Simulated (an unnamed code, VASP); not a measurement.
**Cross-check of HfSiO4 (I4_1/amd) between VASP and the unnamed code**

One calculation is typed for both programs; each brings its own data sets. How far apart do they land? The cell is taken from a series of runs on this material, whose earlier steps may have relaxed, scaled, displaced or heated it; both programs get it as it stands.

Program: the unnamed code. Level of theory: plane waves, with VASP 6.6.1 beside it; PBE0 form with 25 % exact exchange. Results are calculated unless marked as measured.

## Step 1: The structure

The cell holds 96 atoms: 16 Hf, 16 Si and 64 O. Its edges and angles: a = 11.056 Å, b = 11.056 Å, c = 11.056 Å, α = 106.9°, β = 106.9°, γ = 114.7°.

## Step 2: VASP: single point, PBE0 form with 25 % exact exchange

A single point takes one fixed geometry, so differences don't come from the geometry; what else differs is listed under the comparison.

Lines of VASP's logs that name or quote its potential files are left out.

The run reads the wave functions of an earlier VASP run, which isn't shown here.

INCAR reads:

```
SYSTEM = HfSiO4
PREC = Accurate
ENCUT = 520
EDIFF = 1E-06
NELM = 100
ISMEAR = 0
SIGMA = 0.01
LREAL = Auto
ALGO = Normal
LHFCALC = .TRUE.
AEXX = 0.25
GGA = PE
LASPH = .TRUE.
NBANDS = 371
PRECFOCK = Fast
LORBIT = 11
LWAVE = .FALSE.
LCHARG = .FALSE.
ISIF = 2
```

POSCAR reads:

```
HfSiO4
1.0
   -6.5820232000      6.5820232000      5.9661339200
    6.5820232000     -6.5820232000      5.9661339200
    6.5820232000      6.5820232000     -5.9661339200
Hf Si O
16 16 64
Direct
    0.0000000000      0.0000000000      0.0000000000
    0.3750000000      0.1250000000      0.2500000000
    0.0000000000      0.0000000000      0.5000000000
    0.3750000000      0.1250000000      0.7500000000
    0.0000000000      0.5000000000      0.0000000000
    0.3750000000      0.6250000000      0.2500000000
    0.0000000000      0.5000000000      0.5000000000
    0.3750000000      0.6250000000      0.7500000000
    0.5000000000      0.0000000000      0.0000000000
    0.8750000000      0.1250000000      0.2500000000
    0.5000000000      0.0000000000      0.5000000000
    0.8750000000      0.1250000000      0.7500000000
    0.5000000000      0.5000000000      0.0000000000
    0.8750000000      0.6250000000      0.2500000000
    0.5000000000      0.5000000000      0.5000000000
    0.8750000000      0.6250000000      0.7500000000
    0.1250000000      0.3750000000      0.2500000000
    0.2500000000      0.2500000000      0.0000000000
    0.1250000000      0.3750000000      0.7500000000
    0.2500000000      0.2500000000      0.5000000000
    0.1250000000      0.8750000000      0.2500000000
    0.2500000000      0.7500000000      0.0000000000
    0.1250000000      0.8750000000      0.7500000000
    0.2500000000      0.7500000000      0.5000000000
    0.6250000000      0.3750000000      0.2500000000
    0.7500000000      0.2500000000      0.0000000000
    0.6250000000      0.3750000000      0.7500000000
    0.7500000000      0.2500000000      0.5000000000
    0.6250000000      0.8750000000      0.2500000000
    0.7500000000      0.7500000000      0.0000000000
[... 60 atom lines left out ...]
    0.5340600000      0.6916700000      0.6576000000
    0.7514600000      0.6590600000      0.5924000000
    0.8409400000      0.7485400000      0.9076000000
    0.8083300000      0.9659400000      0.8424000000
    0.6235400000      0.9659400000      0.6576000000
    0.8409400000      0.9333300000      0.5924000000
```

KPOINTS reads:

```
Automatic mesh
0
Gamma
1 1 1
0 0 0
```

Potentials, in the order of the species: Hf_pv, Si and O (PBE family, release 64).

Run with:

```sh
$ export OMP_NUM_THREADS=3
$ mpirun -np 1 vasp_gam
```

Numbers of over 12 decimals in the logs are rounded to 6 here.

What it wrote:

```text
[banner, memory and clock lines left out]
running    1 mpi-ranks, on    1 nodes
[...]
Offloading initialized ...    1 GPUs detected
[...]
LDA part: xc-table for (Slater+PW92), standard interpolation
 found WAVECAR, reading the header
 POSCAR, INCAR and KPOINTS ok, starting setup
[...]
reading WAVECAR
 the WAVECAR file was read successfully
 initial charge from wavefunction
 entering main loop
       N       E                     dE             d eps       ncg     rms          rms(c)
DAV:   1    -0.111457873204E+04   -0.11146E+04   -0.18770E+01   804   0.911E+00    0.141E+01
DAV:   2    -0.111469907193E+04   -0.12034E+00   -0.10540E+00   844   0.191E+00    0.108E+01
DAV:   3    -0.111456740485E+04    0.13167E+00   -0.21127E-01   817   0.871E-01    0.675E+00
DAV:   4    -0.111455253670E+04    0.14868E-01   -0.59343E-02   833   0.424E-01    0.471E+00
[...]
DAV:   8    -0.111454544733E+04    0.10198E-03   -0.11297E-04   833   0.209E-02    0.616E-01
DAV:   9    -0.111454542865E+04    0.18679E-04   -0.36740E-05   817   0.111E-02    0.373E-01
DAV:  10    -0.111454542899E+04   -0.34481E-06   -0.84865E-06   812   0.596E-03
   1 F= -.11145454E+04 E0= -.11145454E+04  d E =-.179220E-18
```

Hardware: 1 × NVIDIA H100 80GB HBM3 (shared with other runs) with 1 MPI rank × 3 threads of AMD EPYC 7R13 (Zen 3), shared host.

OUTCAR, selected parts (step 2):

```text
  FREE ENERGIE OF THE ION-ELECTRON SYSTEM (eV)
  ---------------------------------------------------
  free  energy   TOTEN  =     -1114.5454289922 eV

  energy  without entropy=    -1114.5454289922  energy(sigma->0) =    -1114.54542899
```

The run ends at a pressure of -3.07 GPa, with forces up to 0.28 eV/Å.

## Step 3: unnamed code: single point, PBE0 form with 25 % exact exchange

The unnamed code runs on its default PAW (the set named soft_2) files.

The same cell, functional and mesh now go to the unnamed code.

input.yaml reads:

```yaml
crystal:
  lattice:
    - [-6.5820232, 6.5820232, 5.96613392]
    - [6.5820232, -6.5820232, 5.96613392]
    - [6.5820232, 6.5820232, -5.96613392]
  atoms:
    - { symbol: Hf, position: [0.0, 0.0, 0.0] }
    - { symbol: Hf, position: [0.375, 0.125, 0.25] }
    - { symbol: Si, position: [0.125, 0.375, 0.25] }
    - { symbol: Si, position: [0.25, 0.25, 0.0] }
    - { symbol: O, position: [0.0666665, 0.1590625, 0.407604] }
    - { symbol: O, position: [0.0340625, 0.3764585, 0.342396] }
    - { symbol: O, position: [0.0340625, 0.1916665, 0.157604] }
    - { symbol: O, position: [0.2514585, 0.1590625, 0.092396] }
    - { symbol: O, position: [0.3409375, 0.2485415, 0.407604] }
    - { symbol: O, position: [0.3083335, 0.4659375, 0.342396] }
    - { symbol: O, position: [0.1235415, 0.4659375, 0.157604] }
    - { symbol: O, position: [0.3409375, 0.4333335, 0.092396] }
    - { symbol: Hf, position: [0.0, 0.0, 0.5] }
    - { symbol: Hf, position: [0.375, 0.125, 0.75] }
    - { symbol: Si, position: [0.125, 0.375, 0.75] }
    - { symbol: Si, position: [0.25, 0.25, 0.5] }
    - { symbol: O, position: [0.0666665, 0.1590625, 0.907604] }
    - { symbol: O, position: [0.0340625, 0.3764585, 0.842396] }
    - { symbol: O, position: [0.0340625, 0.1916665, 0.657604] }
    - { symbol: O, position: [0.2514585, 0.1590625, 0.592396] }
    - { symbol: O, position: [0.3409375, 0.2485415, 0.907604] }
    - { symbol: O, position: [0.3083335, 0.4659375, 0.842396] }
    - { symbol: O, position: [0.1235415, 0.4659375, 0.657604] }
    - { symbol: O, position: [0.3409375, 0.4333335, 0.592396] }
    - { symbol: Hf, position: [0.0, 0.5, 0.0] }
    - { symbol: Hf, position: [0.375, 0.625, 0.25] }
    - { symbol: Si, position: [0.125, 0.875, 0.25] }
    - { symbol: Si, position: [0.25, 0.75, 0.0] }
    - { symbol: O, position: [0.0666665, 0.6590625, 0.407604] }
    - { symbol: O, position: [0.0340625, 0.8764585, 0.342396] }
[... 60 atom lines left out ...]
    - { symbol: O, position: [0.5340625, 0.6916665, 0.657604] }
    - { symbol: O, position: [0.7514585, 0.6590625, 0.592396] }
    - { symbol: O, position: [0.8409375, 0.7485415, 0.907604] }
    - { symbol: O, position: [0.8083335, 0.9659375, 0.842396] }
    - { symbol: O, position: [0.6235415, 0.9659375, 0.657604] }
    - { symbol: O, position: [0.8409375, 0.9333335, 0.592396] }
basis:
  ecutwfc: 420.0
  ecutrho_ratio: 4
  xc_grid: 2
  fft_grid_basis: typed
  precision: f64
kpoints:
  mp_grid: { grid: [1, 1, 1] }
hamiltonian:
  xc: { exchange: pbe, correlation: pbe, exx: { coeff: 0.25 } }
  pseudopotentials: { kind: paw }
scf:
  max_iter: 60
  occupations: { method: fixed }
output:
  forces: true
checkpoint:
  write: "../host.hyb.run"
  compress: false
  write_wavefunctions: true
  write_every: 100000
```

Run with:

```sh
$ dft run input.yaml --threads 32 --pin off --max-ram 131891MiB --backend cuda --events-out ev --progress --plain --runs-dir out
```

What it wrote:

```text
Engine: dft, aarch64-unknown-linux-gnu
Pseudopotentials: kind: paw
Pseudopotential: Hf, paw, valence charge 26, recommended cutoff 420 eV (normal), Hf.paw
Pseudopotential: Si, paw, valence charge 4, recommended cutoff 420 eV (normal), Si.paw
Pseudopotential: O, paw, valence charge 6, recommended cutoff 420 eV (normal), O.paw
Functional definition: unnamed
  parameter a_1 = 0.25
  exchange = (1 - a_1)*pbe_x + a_1*exact_x
  correlation = pbe_c
davidson cushion auto → on  (no smearing: the cushion is to keep the highest requested band from converging to the state above it; pin scf.eigensolver.cushion to override)
device memory: the entry about to start is reckoned to put 3.9 GiB on a device that reports 183.5 GiB free
GPU FFT provider: cuFFT
GPU libraries: cuBLAS 13.8.1, cuFFT 12.4.0, cuSOLVER 12.3.2
Crystal: 96 atoms, lattice volume = 1033.884 Å³
Basis set: ecut = 420 eV, 20191 PW (Γ), exchange–correlation on 150×150×150 points (8 copies of the dense FFT grid, shifted against one another)
Bands: 528, of which v1, the nominal top of the filled ones, is band 432 counted from 1 (431 counted from 0)
Symmetry: 128 space group operations
Space group: I41/amd (ITA 141), of the structure as read, at distance tolerance 1.0e-4 Å
k-points: 1
Non-local potential: Hf, projectors of the file, l = 0: 3, l = 1: 2, l = 2: 2, l = 3: 3
Non-local potential: Si, projectors of the file, l = 0: 2, l = 1: 2, l = 2: 2
Non-local potential: O, projectors of the file, l = 0: 2, l = 1: 2, l = 2: 1
PAW form: soft (Blöchl's): semilocal exchange-correlation on the pseudo side does not see the compensation charge
PAW frozen core: Hf, regenerated for the run's functional, and the local potential with it (the file was generated under x = pbe(κ = 0.804, μ = 0.219515), c = pbe(β = 0.066725))
PAW frozen core: Si, regenerated for the run's functional, and the local potential with it (the file was generated under x = pbe(κ = 0.804, μ = 0.219515), c = pbe(β = 0.066725))
PAW frozen core: O, regenerated for the run's functional, and the local potential with it (the file was generated under x = pbe(κ = 0.804, μ = 0.219515), c = pbe(β = 0.066725))
PAW one-centre angular grid: Hf, 590 points (default); XC on 64 Gauss nodes
PAW one-centre angular grid: Si, 110 points (default); XC on 64 Gauss nodes
PAW one-centre angular grid: O, 110 points (default); XC on 64 Gauss nodes
Initial density: superposition of atomic densities (neutral atoms: chi_scale 0, normalization atom), corrected by the library's trained network
Initial wavefunctions: pseudopotential atomic-orbital guess
GPU buffer pool allocated for 421875 grid points (all kernels)
GPU transforms: local potential and band sums: pruned to the plane-wave sphere, on 75×75×75
Functional: x = pbe(κ = 0.804, μ = 0.219515), c = pbe(β = 0.066725), warm-up for x = 0.75 pbe(κ = 0.804, μ = 0.219515) + 0.25 exact, c = pbe(β = 0.066725)
SCF iter   1: F=—  HF=-298173.096533 eV  |Δ(HF+E_count)|=         —  Δρ=2.08e-3  dr2=2.94e-2  Hψ=2306
preconditioner: auto → none  [insulator: Δε(μ)=5.463 eV  Ē_g=17.672 eV  n_scr=328 (ndim 8)  ℏωp=33.3 eV  f_vac=0.044]
SCF iter   2: F=—  HF=-298173.144994 eV  |Δ(HF+E_count)|=   4.85e-2  Δρ=1.12e-3  dr2=7.91e-3  Hψ=2190
SCF iter   3: F=-298173.148670 eV  HF=-298173.146991 eV  |Δ(HF+E_count)|=   2.00e-3  Δρ=6.27e-4  dr2=1.64e-3  Hψ=1624
SCF 1 stopped early in 3 iterations: F = -298173.148670 eV  dr2 = 1.64e-3
  greatest PAW one-centre occupation: 0.999 electrons in one spin orbital (limit 2), on the Hf atom at site 85 (counted from 0), in its partial waves of l = 0
device memory: the entry about to start is reckoned to put 4.9 GiB (of the 5.3 GiB reckoned in all, the device holds 0.3 GiB already) on a device that reports 183.2 GiB free
GPU FFT provider: cuFFT
GPU libraries: cuBLAS 13.8.1, cuFFT 12.4.0, cuSOLVER 12.3.2
Initial density: handed on by an earlier stage of this run
Initial wavefunctions: those handed on with the density
GPU buffer pool allocated for 421875 grid points (all kernels)
GPU transforms: local potential and band sums: pruned to the plane-wave sphere, on 75×75×75
Functional: x = 0.75 pbe(κ = 0.804, μ = 0.219515) + 0.25 exact, c = pbe(β = 0.066725)
Exchange kernel: α = 0.2500, full range, Wigner–Seitz truncation, v(0) = 3544.5947 eV·Å³, q-mesh 1×1×1, nearest image of the exchange supercell L = 11.06 Å, pair-density grid 48×48×48, without the augmentation charges, whose exchange is taken in its separable form (sized by the pseudopotential files, 64×64×64 at the most), smooth part of the exact exchange by density-matrix convolution of real orbitals (pair densitie
Frozen-core exchange: fock
SCF iter   1: F=—  HF=-298155.014840 eV  |Δ(HF+E_count)|=         —  Δρ=9.27e-3  dr2=9.49e-1  Hψ=2759
preconditioner: auto → none  [insulator: Δε(μ)=8.260 eV  Ē_g=21.676 eV  n_scr=328 (ndim 8)  ℏωp=33.3 eV  f_vac=0.047]
SCF iter   2: F=—  HF=-298154.099048 eV  |Δ(HF+E_count)|=   9.16e-1  Δρ=5.76e-3  dr2=2.21e-1  Hψ=2116
SCF iter   3: F=—  HF=-298154.045119 eV  |Δ(HF+E_count)|=   5.39e-2  Δρ=1.74e-3  dr2=6.98e-2  Hψ=1897
SCF iter   4: F=—  HF=-298154.492874 eV  |Δ(HF+E_count)|=   4.48e-1  Δρ=1.49e-3  dr2=2.77e-2  Hψ=1964
SCF iter   5: F=—  HF=-298154.480208 eV  |Δ(HF+E_count)|=   1.27e-2  Δρ=5.31e-4  dr2=2.55e-3  Hψ=1620
SCF iter   6: F=—  HF=-298154.485756 eV  |Δ(HF+E_count)|=   5.55e-3  Δρ=2.40e-4  dr2=5.06e-4  Hψ=1362
iter 7 solved again at ethr=2.96e-9 eV; its pass at ethr=5.22e-8 eV (dr2=2.56e-5 eV) is discarded
SCF iter   7: F=-298154.485665 eV  HF=-298154.485664 eV  |Δ(HF+E_count)|=   9.22e-5  Δρ=7.19e-5  dr2=8.07e-5  Hψ=2553
SCF 2 stopped early in 7 iterations: F = -298154.485665 eV  dr2 = 8.07e-5
  Residual-converged pass: ⟨swp⟩=4.0  Hψ=1499  notcnv=0  max |occ|·‖R‖ = 6.6e-6 eV (tolerance 6.7e-6 eV)  dr2=8.06e-5  dr2_onsite=8.40e-6  max |Δocc| = 0.0e0
  greatest PAW one-centre occupation: 1.003 electrons in one spin orbital (limit 2), on the Hf atom at site 85 (counted from 0), in its partial waves of l = 0
hybrid outer 1: dexx = +4.932e-1 eV, tail = 1.08e-2 eV
GPU FFT provider: cuFFT
GPU libraries: cuBLAS 13.8.1, cuFFT 12.4.0, cuSOLVER 12.3.2
GPU buffer pool allocated for 421875 grid points (all kernels)
GPU transforms: local potential and band sums: pruned to the plane-wave sphere, on 75×75×75
Exchange kernel: α = 0.2500, full range, Wigner–Seitz truncation, v(0) = 3544.5947 eV·Å³, q-mesh 1×1×1, nearest image of the exchange supercell L = 11.06 Å, pair-density grid 48×48×48, without the augmentation charges, whose exchange is taken in its separable form (sized by the pseudopotential files, 64×64×64 at the most), smooth part of the exact exchange by density-matrix convolution of real orbitals (pair densitie
Frozen-core exchange: fock
SCF iter   1: F=—  HF=-298154.468624 eV  |Δ(HF+E_count)|=         —  Δρ=9.07e-5  dr2=4.50e-5  Hψ=1162
preconditioner: auto → none  [insulator: Δε(μ)=8.091 eV  Ē_g=21.497 eV  n_scr=328 (ndim 8)  ℏωp=33.3 eV  f_vac=0.054]
SCF iter   2: F=—  HF=-298154.468645 eV  |Δ(HF+E_count)|=   2.04e-5  Δρ=3.70e-5  dr2=9.27e-6  Hψ=2036
SCF iter   3: F=—  HF=-298154.468680 eV  |Δ(HF+E_count)|=   3.59e-5  Δρ=1.82e-5  dr2=2.09e-6  Hψ=1906
SCF iter   4: F=—  HF=-298154.468680 eV  |Δ(HF+E_count)|=   2.07e-7  Δρ=5.32e-6  dr2=2.56e-7  Hψ=1266
SCF iter   5: F=—  HF=-298154.468681 eV  |Δ(HF+E_count)|=   7.79e-7  Δρ=2.81e-6  dr2=8.39e-8  Hψ=1718
SCF iter   6: F=-298154.468681 eV  HF=-298154.468681 eV  |Δ(HF+E_count)|=   2.96e-8  Δρ=5.82e-7  dr2=2.41e-9 sched 8.72e-12)  Hψ=1256
SCF 3 converged in 6 iterations: F = -298154.468681 eV  dr2 = 2.41e-9
  Residual-converged pass: ⟨swp⟩=3.0  Hψ=1095  notcnv=0  max |occ|·‖R‖ = 3.0e-6 eV (tolerance 3.1e-6 eV)  dr2=2.39e-9  dr2_onsite=3.76e-10  max |Δocc| = 0.0e0
hybrid outer 2: dexx = +3.891e-5 eV, tail = 7.56e-7 eV, Δε = 8.16e-3 eV (about 2.02e-4 eV left of the loop's levels), ΔF = 3.09e-3 eV/Å (tail 7.26e-4)
hybrid SCF converged: 2 outer / 13 inner (+3 warm-up), last move |dexx| = 3.89e-5 eV, tail = 7.56e-7 eV
Stability not checked: this state was not tested for a lower state beside it, because the functional holds exact exchange (a hybrid, or Hartree-Fock), whose exchange loop this test does not read (fock_operator; see scf.lower_state_search)
Free energy (F): -298154.468679 eV
Frozen-core exchange: fock
Harris-Foulkes:  -298154.468679 eV  (|F-HF|=4.66e-10)
Internal energy: -298154.468679 eV  (E = F + TS)
E sigma→0 (E₀):  -298154.468679 eV
Fermi energy:    8.392301 eV
--- Per-component energies (eV) ---
  E_band       = -4104.187995
  E_kinetic    = 18789.816280
  E_local      = -127773.169971  (includes V_loc(G=0)·N_el)
  E_nonlocal   = -16732.512860
  E_hartree    = 57152.671539
  E_xc         = -8028.653661
  E_vxc        = -8535.467942  (∫ρ·V_xc dr)
  E_exx        = -3571.604940  (= α·E_x^exact, valence–valence)
  E_paw        = -127779.075499  (= ΣΔE_a)
  E_vpaw       = 22984.855753  (= ΣTr[D̂ρ^β])
  E_aug_tail   = 0.159224  (compensation charges beyond the density's cutoff)
  E_ewald      = -90227.368082
  E_core_change = 15.269252  (= ΣΔE_core)
  E_smearing   = -0.000000  (= −TS)
  E_closure    = 0.000039  (closes the sum)
  Σ components = -298154.468679   (vs F -298154.468679, Δ=5.82e-11)
--- Forces (eV/Å), atoms counted from 1 ---
  atom   1  Hf    -0.00000000    -0.00000000     0.00000000
  atom   2  Hf    -0.00000000    -0.00000000    -0.00000000
  atom   3  Si    -0.00000000     0.00000000    -0.00000000
  atom   4  Si    -0.00000000    -0.00000000    -0.00000000
  atom   5  O      0.00000000     0.37059848     0.34281711
  atom   6  O     -0.37059848     0.00000000     0.34281711
  [... 90 more lines of this table ...]
  max |Σ_I F_I| component: 1.39e-15 eV/Å
--- Band table (eV) ---
  k-point 0: bands = ["-54.4833", "-54.4806", "-54.4806", "-54.4806", "-54.4806", "-54.4781", "-54.4781", "-54.4779", "-54.4779", "-54.4779", "-54.4779", "-54.4754", "-54.4754", "-54.4754", "-54.4754"
  guard bands above this table: 48 of the run's 528 bands. The solve was not asked for them (output.publish_guard_bands: true or output.eigenvalues: true publishes all)
```

Elapsed: 6.9 s, on 1 × NVIDIA GB200 with 32 threads of Arm Neoverse V2, shared host.

Reading the cycles: dr2 is the Hartree energy of the density residual (eV), the measure of convergence; HF is the Harris–Foulkes estimate of the energy, which meets the free energy F at convergence.

## Step 4: Side by side

Known differences besides the potentials themselves: exact exchange at q = 0 is treated differently, which shows on coarse meshes; VASP keeps PBE cores, the unnamed code makes them for the functional; fixed occupations in the unnamed code, narrow Gaussian smearing in VASP; the data sets hold 864 valence electrons in the unnamed code (on its default PAW (the set named soft_2) files) and 608 in VASP; the cutoff is 420 eV in the unnamed code and 520 eV in VASP (PREC = Accurate, projectors in real space); VASP takes a coarser grid for exact exchange (PRECFOCK = Fast). Total energies have different zeros and are not compared.

The two programs side by side:

```
              quantity  unnamed  VASP  difference
gap on the k mesh (eV)   8.091  8.021      +0.069
```

Forces on 10 of the 96 atoms, those with the largest forces and the largest differences (eV/Å; atoms numbered as in POSCAR):

```
atom        unnamed x, y, z           VASP x, y, z
 O49    0.000, 0.371, 0.343    0.000, 0.213, 0.176
 O51    0.371, 0.000, 0.343    0.213, 0.000, 0.176
 O56  -0.371, 0.000, -0.343  -0.213, 0.000, -0.176
 O58   -0.371, 0.000, 0.343   -0.215, 0.000, 0.178
 O59    0.371, 0.000, 0.343    0.213, 0.000, 0.176
 O60   0.000, -0.371, 0.343   0.000, -0.215, 0.178
 O61   0.371, 0.000, -0.343   0.215, 0.000, -0.178
 O62  0.000, -0.371, -0.343  0.000, -0.213, -0.176
 O63   0.000, 0.371, -0.343   0.000, 0.215, -0.178
 O64  -0.371, 0.000, -0.343  -0.213, 0.000, -0.176
```

The forces differ by 108 meV/Å r.m.s., which is 82.4 % of the r.m.s. force of 0.131 eV/Å (both taken over all components). A gap on the mesh is an upper bound, since the band edges may lie between its points; neither run holds spin-orbit coupling, which can move the band edges of a compound of Hf.

## Step 5: What came out

```yaml
r_m_s_force_difference_single_point_pbe0_form_with_25_exact_exchange: 108 meV/Å
difference_in_gap_on_the_k_mesh_single_point_pbe0_form_with_25_exact_exchange: 0.069 eV
```

**Reading.** The r.m.s. force difference is 108 meV/Å (single point, PBE0 form with 25 % exact exchange), beyond the 12 meV/Å picked in this series as the mark of a large difference. The data sets hold unlike numbers of valence electrons (864 in the unnamed code and 608 in VASP), so part of the differences may come from the potentials. What causes the difference of the single point, PBE0 form with 25 % exact exchange pair stays open here. Such differences can come from data sets, numerical settings and the points named under the comparisons, not from the functional's error against experiment.

[Lines on the potential files, build, host, timing and source positions are cut from VASP's logs without a mark.]

[Logs are printed without paths, hosts, clocks, repeated set-up lines and the standing remarks that a program may print on its own settings, such as how far it seeks lower states.]

[Hosts, paths, dates, database ids (printed as entryN), source tags and the programs' standing remarks are cut or masked in the printed files.]

[VASP runs that did not converge can be left out without a line of their own.]
